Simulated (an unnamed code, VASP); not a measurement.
# BeS in two plane-wave programs, part 2 of 2

One calculation is typed for both programs; each brings its own data sets. How far apart do they land? The cell is taken from a series of runs on this material, whose earlier steps may have relaxed, scaled, displaced or heated it; both programs get it as it stands.

VASP 6.6.1 and the unnamed code.

So far: The structure; VASP: zone-centre phonons, PBE.

## Step 3: unnamed code: zone-centre phonons, PBE

Level of this step: the unnamed code beside VASP: Kohn-Sham DFT, plane waves, PBE (unnamed code).

The unnamed code runs on its default PAW (the set named soft_2) files.

The same cell, functional and mesh now go to the unnamed code, which takes its cutoff from its data sets.

File input.yaml:

```yaml
crystal:
  lattice:
    - [0.0, 2.4501359042, 2.4501359042]
    - [2.4501359042, 0.0, 2.4501359042]
    - [2.4501359042, 2.4501359042, 0.0]
  atoms:
    - { symbol: Be, position: [0.0, 0.0, 0.0] }
    - { symbol: S, position: [0.25, 0.25, 0.25] }
kpoints:
  mp_grid: { grid: [8, 8, 8] }
hamiltonian:
  xc: pbe
scf:
  occupations: { method: fixed }
output:
  eigenvalues: true
phonons:
  method: dfpt
  dielectric: true
  rigid_motions: translations
  qmesh: [4, 4, 4]
  temperatures: { t_max: 1000, t_step: 50 }
  qpath:
    path:
      - [[0.0, 0.0, 0.0], [-0.5, -0.5, 0.0], [-0.375, -0.375, 0.25]]
      - [[-0.375, 0.0, 0.375], [0.0, 0.0, 0.0], [0.0, 0.0, 0.5], [-0.5, -0.25, 0.25], [-0.5, -0.5, 0.0]]
    npoints: 10
```

The run is started by

```sh
> dft run input.yaml --threads 2 --pin off --max-ram 5120MiB --backend cpu --events-out ev --progress --plain --runs-dir out
```

Numbers of over 12 decimals in the logs are rounded to 6 here.

What it wrote:

```text
Warning: phonons: the dynamical matrix that this run interpolates holds no multipole term above the dipole-dipole one, and a site of this crystal is no centre of inversion, so its interpolated transverse optical and acoustic branches and sound speeds can stay off near Gamma, and the density of states and the thermodynamics with them. What a run solves at a wave vector of phonons.qpoints, Gamma apart, where the deck admits one, is free of this, and under fd what a larger phonons.supercell samples
Engine: dft, aarch64-unknown-linux-gnu
Pseudopotentials: kind: paw
Pseudopotential: Be, paw, valence charge 2, recommended cutoff 420 eV (normal), Be.paw
Pseudopotential: S, paw, valence charge 6, recommended cutoff 420 eV (normal), S.paw
Functional definition: PBE
  parameter kappa = 0.804
  parameter beta = 0.066725
  exchange = pbe_x(kappa = kappa, mu = beta*pi^2/3)
  correlation = pbe_c(beta = beta)
Crystal: 2 atoms, lattice volume = 29.417 Å³
Basis set: ecut = 420 eV, 561 PW (Γ), exchange–correlation on 48×48×48 points (8 copies of the dense FFT grid, shifted against one another)
Bands: 8, of which v1, the nominal top of the filled ones, is band 4 counted from 1 (3 counted from 0)
Symmetry: 24 space group operations
k-points: 95 of 512 (irreducible under 4 space group operations, time reversal used)
Non-local potential: Be, projectors of the file, l = 0: 2, l = 1: 2, l = 2: 1
Non-local potential: S, projectors of the file, l = 0: 2, l = 1: 2, l = 2: 2
PAW form: soft (Blöchl's): semilocal exchange-correlation on the pseudo side does not see the compensation charge
PAW one-centre angular grid: Be, 110 points (default); XC on 64 Gauss nodes
PAW one-centre angular grid: S, 110 points (default); XC on 64 Gauss nodes
Initial density: superposition of atomic densities (neutral atoms: chi_scale 0, normalization atom), corrected by the library's trained network
Initial wavefunctions: pseudopotential atomic-orbital guess
Functional: x = pbe(κ = 0.804, μ = 0.219515), c = pbe(β = 0.066725)
SCF iter   1: F=—  HF=-996.963960 eV  |F-HF|=—  |Δ(HF+E_count)|=         —  Δρ=6.26e-4  dr2=9.31e-5  ethr=1.77e-3  ⟨swp⟩=4.7  Hψ=5488  notcnv=0  defer=149
preconditioner: auto → none  [insulator: Δε(μ)=3.176 eV  Ē_g=12.608 eV  n_scr=0 (ndim 8)  ℏωp=19.4 eV  f_vac=0.000  ε∞_Penn≈3.4]
SCF iter   2: F=—  HF=-996.963585 eV  |F-HF|=—  |Δ(HF+E_count)|=   3.75e-4  Δρ=4.68e-4  dr2=6.34e-5  ethr=1.16e-6  ⟨swp⟩=2.2  Hψ=2072  notcnv=0  defer=180
SCF iter   3: F=—  HF=-996.963601 eV  |F-HF|=—  |Δ(HF+E_count)|=   1.57e-5  Δρ=1.67e-4  dr2=3.24e-6  ethr=7.92e-7  ⟨swp⟩=2.2  Hψ=1105  notcnv=0  defer=149
SCF iter   4: F=—  HF=-996.963632 eV  |F-HF|=—  |Δ(HF+E_count)|=   3.12e-5  Δρ=5.62e-5  dr2=8.17e-7  ethr=4.05e-8  ⟨swp⟩=2.0  Hψ=1149  notcnv=0  defer=34
SCF iter   5: F=—  HF=-996.963634 eV  |F-HF|=—  |Δ(HF+E_count)|=   2.41e-6  Δρ=1.43e-5  dr2=7.39e-8  ethr=1.02e-8  ⟨swp⟩=2.6  Hψ=1142  notcnv=0
SCF iter   6: F=—  HF=-996.963634 eV  |F-HF|=—  |Δ(HF+E_count)|=   4.34e-9  Δρ=1.91e-6  dr2=1.32e-9  ethr=9.24e-10  ⟨swp⟩=2.7  Hψ=1193  notcnv=0
SCF iter   7: F=-996.963634 eV  HF=-996.963634 eV  |F-HF|=1.43e-11  |Δ(HF+E_count)|=  3.50e-10  Δρ=2.30e-7  dr2=2.06e-11  ethr=1.25e-12  ⟨swp⟩=6.2  Hψ=5084  notcnv=0
SCF 1 converged in 7 iterations: F = -996.963634 eV  dr2 = 2.06e-11
  greatest PAW one-centre occupation: 0.848 electrons in one spin orbital (limit 2), on the S atom at site 1 (counted from 0), in its partial waves of l = 0
DFPT response loops at Γ: preconditioner auto → none (the input reference at scf.mixing.eps_inf says where Resta's filter doesn't serve); β = 0.50; Broyden in place of MSR1
── the response to a field inside a basis, on 8×8×8 k-points: an SCF that follows is theirs, and a resumed run solves both again ──
Bands: 5, of which v1, the nominal top of the filled ones, is band 4 counted from 1 (3 counted from 0)
k-points: 60 of 512 (irreducible under 6 space group operations, time reversal used)
Initial density: handed on by an earlier stage of this run
Initial wavefunctions: pseudopotential atomic-orbital guess (no wavefunctions were taken with the density)
Eigensolver: Dense (60 Hₖ)
SCF iter   1: F=—  HF=-996.963334 eV  |F-HF|=—  |Δ(HF+E_count)|=         —  Δρ=5.49e-5  dr2=1.85e-7  ethr=1.00e-1
preconditioner: auto → none  [insulator: Δε(μ)=3.412 eV  Ē_g=10.372 eV  n_scr=0 (ndim 8)  ℏωp=19.4 eV  f_vac=0.000  ε∞_Penn≈4.5]
SCF iter   2: F=-996.963335 eV  HF=-996.963334 eV  |F-HF|=2.26e-7  |Δ(HF+E_count)|=   6.31e-7  Δρ=2.83e-5  dr2=4.00e-8  ethr=2.31e-9
SCF 1 converged in 2 iterations: F = -996.963335 eV  dr2 = 4.00e-8
DFPT response loops at Γ: mixed as the last ones told, above
NSCF: frozen V_eff on 29 k-points
NSCF: frozen V_eff on 576 k-points
DFPT response loops at q = (0, 0, 0.25) (fractional): mixed as the last ones told, above
NSCF: frozen V_eff on 300 k-points
DFPT response loops at q = (0, 0, -0.5) (fractional): preconditioner auto → Resta (q_TF=auto, 2.196 Å⁻¹)  ε∞=4.3 (no band partly filled); β = 1.00, the filter's whole step (`scf.mixing.beta` (0.50) is not read by the response loops at its default; to damp them type it under 1.00, their step now; it binds the ground state too); Broyden in place of MSR1
NSCF: frozen V_eff on 328 k-points
[...]
Internal energy: -996.963634 eV  (E = F + TS)
E sigma→0 (E₀):  -996.963634 eV
Fermi energy:    4.989441 eV
--- Per-component energies (eV) ---
  E_band       = -0.459097
  E_kinetic    = 127.393625
  E_local      = -119.104322  (includes V_loc(G=0)·N_el)
  E_nonlocal   = 32.663124
  E_hartree    = 36.674417
  E_xc         = -116.965141
  E_vxc        = -108.381587  (∫ρ·V_xc dr)
  E_paw        = -659.891060  (= ΣΔE_a)
  E_vpaw       = -6.378743  (= ΣTr[D̂ρ^β])
  E_aug_tail   = 0.000001  (compensation charges beyond the density's cutoff)
  E_ewald      = -297.734279
  E_smearing   = -0.000000  (= −TS)
  E_closure    = 0.000000  (closes the sum)
  Σ components = -996.963634   (vs F -996.963634, Δ=0.00e0)
--- Band table (eV; the first three rows and the last of 95) ---
  k-point 0: bands = ["-8.4981", "4.9894", "4.9894", "4.9894", "10.6176", "10.6526", "10.6526", "10.6526"]
  k-point 1: bands = ["-8.3282", "3.8243", "4.8000", "4.8000", "10.5067", "10.9935", "10.9935", "11.9400"]
  k-point 2: bands = ["-7.8618", "1.7868", "4.4193", "4.4193", "10.4394", "11.5229", "11.5229", "14.0203"]
  k-point 94: bands = ["-6.4094", "0.8537", "1.2822", "1.7896", "11.4229", "13.0591", "13.3012", "13.6425"]
--- Phonons (Γ-DFPT): 2 representative perturbations + reference, on 95 of 512 k-points (Σ response iterations 6) ---
  k mesh reduced under 4 symmetry operations, with k and −k counted as one. Each operation leaves every solved perturbation unchanged. A smaller set is not considered because the run solves the response to a homogeneous field
  ASR residual: 1.450e-4 → 0.000e0 eV/Å²; symmetrization residual: 2.938e-7 eV/Å²
  ASR residual per site (eV/Å²): 5.42e-5 1.45e-4
  Γ frequencies (cm⁻¹): 0.00 0.00 0.00 545.66 545.66 545.66
  ε∞ (high-frequency dielectric tensor):
        5.221659     0.000000    -0.000000
        0.000000     5.221659     0.000000
       -0.000000     0.000000     5.221659
  ε⁰ (static dielectric tensor: ions relaxed, cell fixed):
        7.362979     0.000000    -0.000000
        0.000000     7.362979     0.000000
       -0.000000     0.000000     7.362979
  ε⁰ − ε∞ (ionic part):
        2.141321     0.000000    -0.000000
        0.000000     2.141321     0.000000
       -0.000000     0.000000     2.141321
  softest optical mode at Γ: 545.66 cm⁻¹; the repairs (sum rule, projections) moved no ω² at Γ by more than (1.30 cm⁻¹)²
  Born effective charges Z* (e; rows j = field, columns β = displacement):
    site 0:
         1.63749    0.00000    0.00000
         0.00000    1.63749   -0.00000
        -0.00000    0.00000    1.63749
    site 1:
        -1.63749   -0.00000   -0.00000
        -0.00000   -1.63749    0.00000
         0.00000   -0.00000   -1.63749
  Z* charge neutrality: 2.342e-4 e pre-enforcement
  solved inside a basis spanned on kpoints, on 8×8×8 k-points, its susceptibility summed on 12×12×12: ε∞ is read to err by 1.3e-2, Z* by 6.6e-3 e (field_mesh: kpoints solves on kpoints); Z* is corrected for what the basis lacks
  optical modes at Γ without the LO–TO term, one row a degenerate level:
      ω (cm⁻¹)  modes    IR ((D/Å)²/amu)
        545.66      3            26.3812
  optical modes at Γ + LO–TO along q̂ = [1.0000, 0.0000, 0.0000]:
      ω (cm⁻¹)  modes    IR ((D/Å)²/amu)
        545.66      2            17.5874
        647.96      1             8.7937
  optical modes at Γ + LO–TO along q̂ = [0.0000, 1.0000, 0.0000]:
      ω (cm⁻¹)  modes    IR ((D/Å)²/amu)
        545.66      2            17.5874
        647.96      1             8.7937
  optical modes at Γ + LO–TO along q̂ = [0.0000, 0.0000, 1.0000]:
      ω (cm⁻¹)  modes    IR ((D/Å)²/amu)
        545.66      2            17.5874
        647.96      1             8.7937
--- Phonons (arbitrary-q DFPT): 8 irreducible q on the 4×4×4 mesh ---
  q = [0.0000, 0.0000, 0.0000] (star 1, of the zone-centre solve; hermiticity 7.63e-8, symmetrization 3.46e-15): -0.00 -0.00 0.00 545.66 545.66 545.66
  q = [0.0000, 0.0000, 0.2500] (star 8, 2 solved perturbations on 288 of 512 k-point pairs; hermiticity 5.89e-8, symmetrization 3.69e-9): 124.90 124.90 248.34 531.13 531.13 625.32
  q = [0.0000, 0.0000, -0.5000] (star 4, 2 solved perturbations on 150 of 512 k-point pairs; hermiticity 2.41e-7, symmetrization 2.40e-7): 166.14 166.14 362.20 523.66 523.66 594.05
  q = [0.0000, 0.2500, 0.2500] (star 6, 4 solved perturbations in 528 linear systems a pass and spin channel, the states on 164 of 512 k-point pairs; hermiticity 4.35e-8, symmetrization 9.46e-10): 172.47 172.47 251.69 511.31 511.31 644.42
  q = [0.0000, 0.2500, -0.5000] (star 24, 4 solved perturbations in 1600 linear systems a pass and spin channel, the states on 512 of 512 k-point pairs; hermiticity 3.68e-8, symmetrization 1.48e-9): 208.48 257.81 331.93 500.53 506.83 594.37
  q = [0.0000, 0.2500, -0.2500] (star 12, 4 solved perturbations in 904 linear systems a pass and spin channel, the states on 288 of 512 k-point pairs; hermiticity 6.26e-8, symmetrization 2.70e-8): 182.62 252.14 305.13 513.96 519.42 581.67
  q = [0.0000, -0.5000, -0.5000] (star 3, 4 solved perturbations in 308 linear systems a pass and spin channel, the states on 95 of 512 k-point pairs; hermiticity 1.05e-8, symmetrization 3.30e-9): 234.98 234.98 362.37 484.67 484.67 641.00
  q = [0.2500, -0.5000, -0.2500] (star 6, 4 solved perturbations in 502 linear systems a pass and spin channel, the states on 164 of 512 k-point pairs; hermiticity 7.65e-7, symmetrization 3.82e-7): 271.71 281.56 322.42 492.82 516.50 558.54
  sum rule: each row above includes the acoustic sum rule's correction from the zone centre's row sums; it moved no ω² by more than (1.28 cm⁻¹)²
  mesh force constants: q→R imaginary residual 1.10e-18; ASR residual 1.450e-4 → 0.000e0 eV/Å²; symmetrization residual 5.329e-15 eV/Å²
  interpolated dispersion: 63 rows × 6 modes
  density of states and harmonic sums: on the 24×24×24 q-mesh, interpolated from the force constants of a 4×4×4 supercell (with the dipole–dipole term)
  largest difference from the sums on the solved wave vectors: F 8.95e-3 eV, S 1.30e-5 and C_V 3.99e-6 eV/K
  zero-point energy: 0.145482 eV/cell   skipped modes (ω ≤ 0): 3   left out of the sums: 3.62e-5 of the cell's modes: C_V's classical limit lies that fraction below 3 k_B per atom; for a crystal, a wire or a layer, F and S can be off by more, and a phonons.interpolated_qmesh denser along its periods is the remedy for the sampling
[key lines of the parts left out:]
SCF converged after 7 iterations
Free energy (F): -996.963634 eV
```

It took 45 s on 2 threads of Arm Neoverse V2, shared host.

Reading the cycles: dr2 is the Hartree energy of the density residual (eV), the measure of convergence; HF is the Harris–Foulkes estimate of the energy, which meets the free energy F at convergence.

## Step 4: Differences

Known differences besides the potentials themselves: fixed occupations in the unnamed code, narrow Gaussian smearing in VASP; VASP's run holds the zone centre alone; VASP's response is taken on the typed mesh, the unnamed code refines its own for the field response alone; the cutoff is 420 eV in the unnamed code and 600 eV in VASP. Total energies have different zeros and are not compared.

Both answers:

| quantity | unnamed code | VASP | difference |
| --- | --- | --- | --- |
| ε∞ xx | 5.22 | 5.26 | -0.73 % |
| ε∞ yy | 5.22 | 5.26 | -0.73 % |
| ε∞ zz | 5.22 | 5.26 | -0.73 % |
| Born charge of Be1 (mean of the diagonal) (e) | 1.64 | 1.65 | -0.01 |
| Born charge of S2 (mean of the diagonal) (e) | -1.64 | -1.65 | +0.01 |
| optical mode 1 to 3 (cm⁻¹) | 545.7 | 545.1 | +0.11 % |

Modes are paired by rising frequency, not by their patterns, so a pair may set unlike modes beside each other; they are those without the splitting of longitudinal modes.

## Step 5: What came out

| Property | Result |
| --- | --- |
| r.m.s. difference of the optical zone-centre modes, each program's sorted by frequency (zone-centre phonons, PBE) | 0.57 cm⁻¹ |
| difference in ε∞ xx (zone-centre phonons, PBE) | -0.7 % |

**Reading.** The r.m.s. difference of the optical zone-centre modes, each program's sorted by frequency is 0.57 cm⁻¹ (zone-centre phonons, PBE). Among the rows given in per cent, the largest difference of the zone-centre phonons, PBE pair is in ε∞ xx, -0.7 %. Such differences can come from data sets, numerical settings and the points named under the comparisons, not from the functional's error against experiment.

[Lines on the potential files, build, host, timing and source positions are cut from VASP's logs without a mark.]

[Logs are printed without paths, hosts, clocks, repeated set-up lines and the standing remarks that a program may print on its own settings, such as how far it seeks lower states.]

[Hosts, paths, dates, database ids (printed as entryN), source tags and the programs' standing remarks are cut or masked in the printed files.]

[VASP runs that did not converge can be left out without a line of their own.]
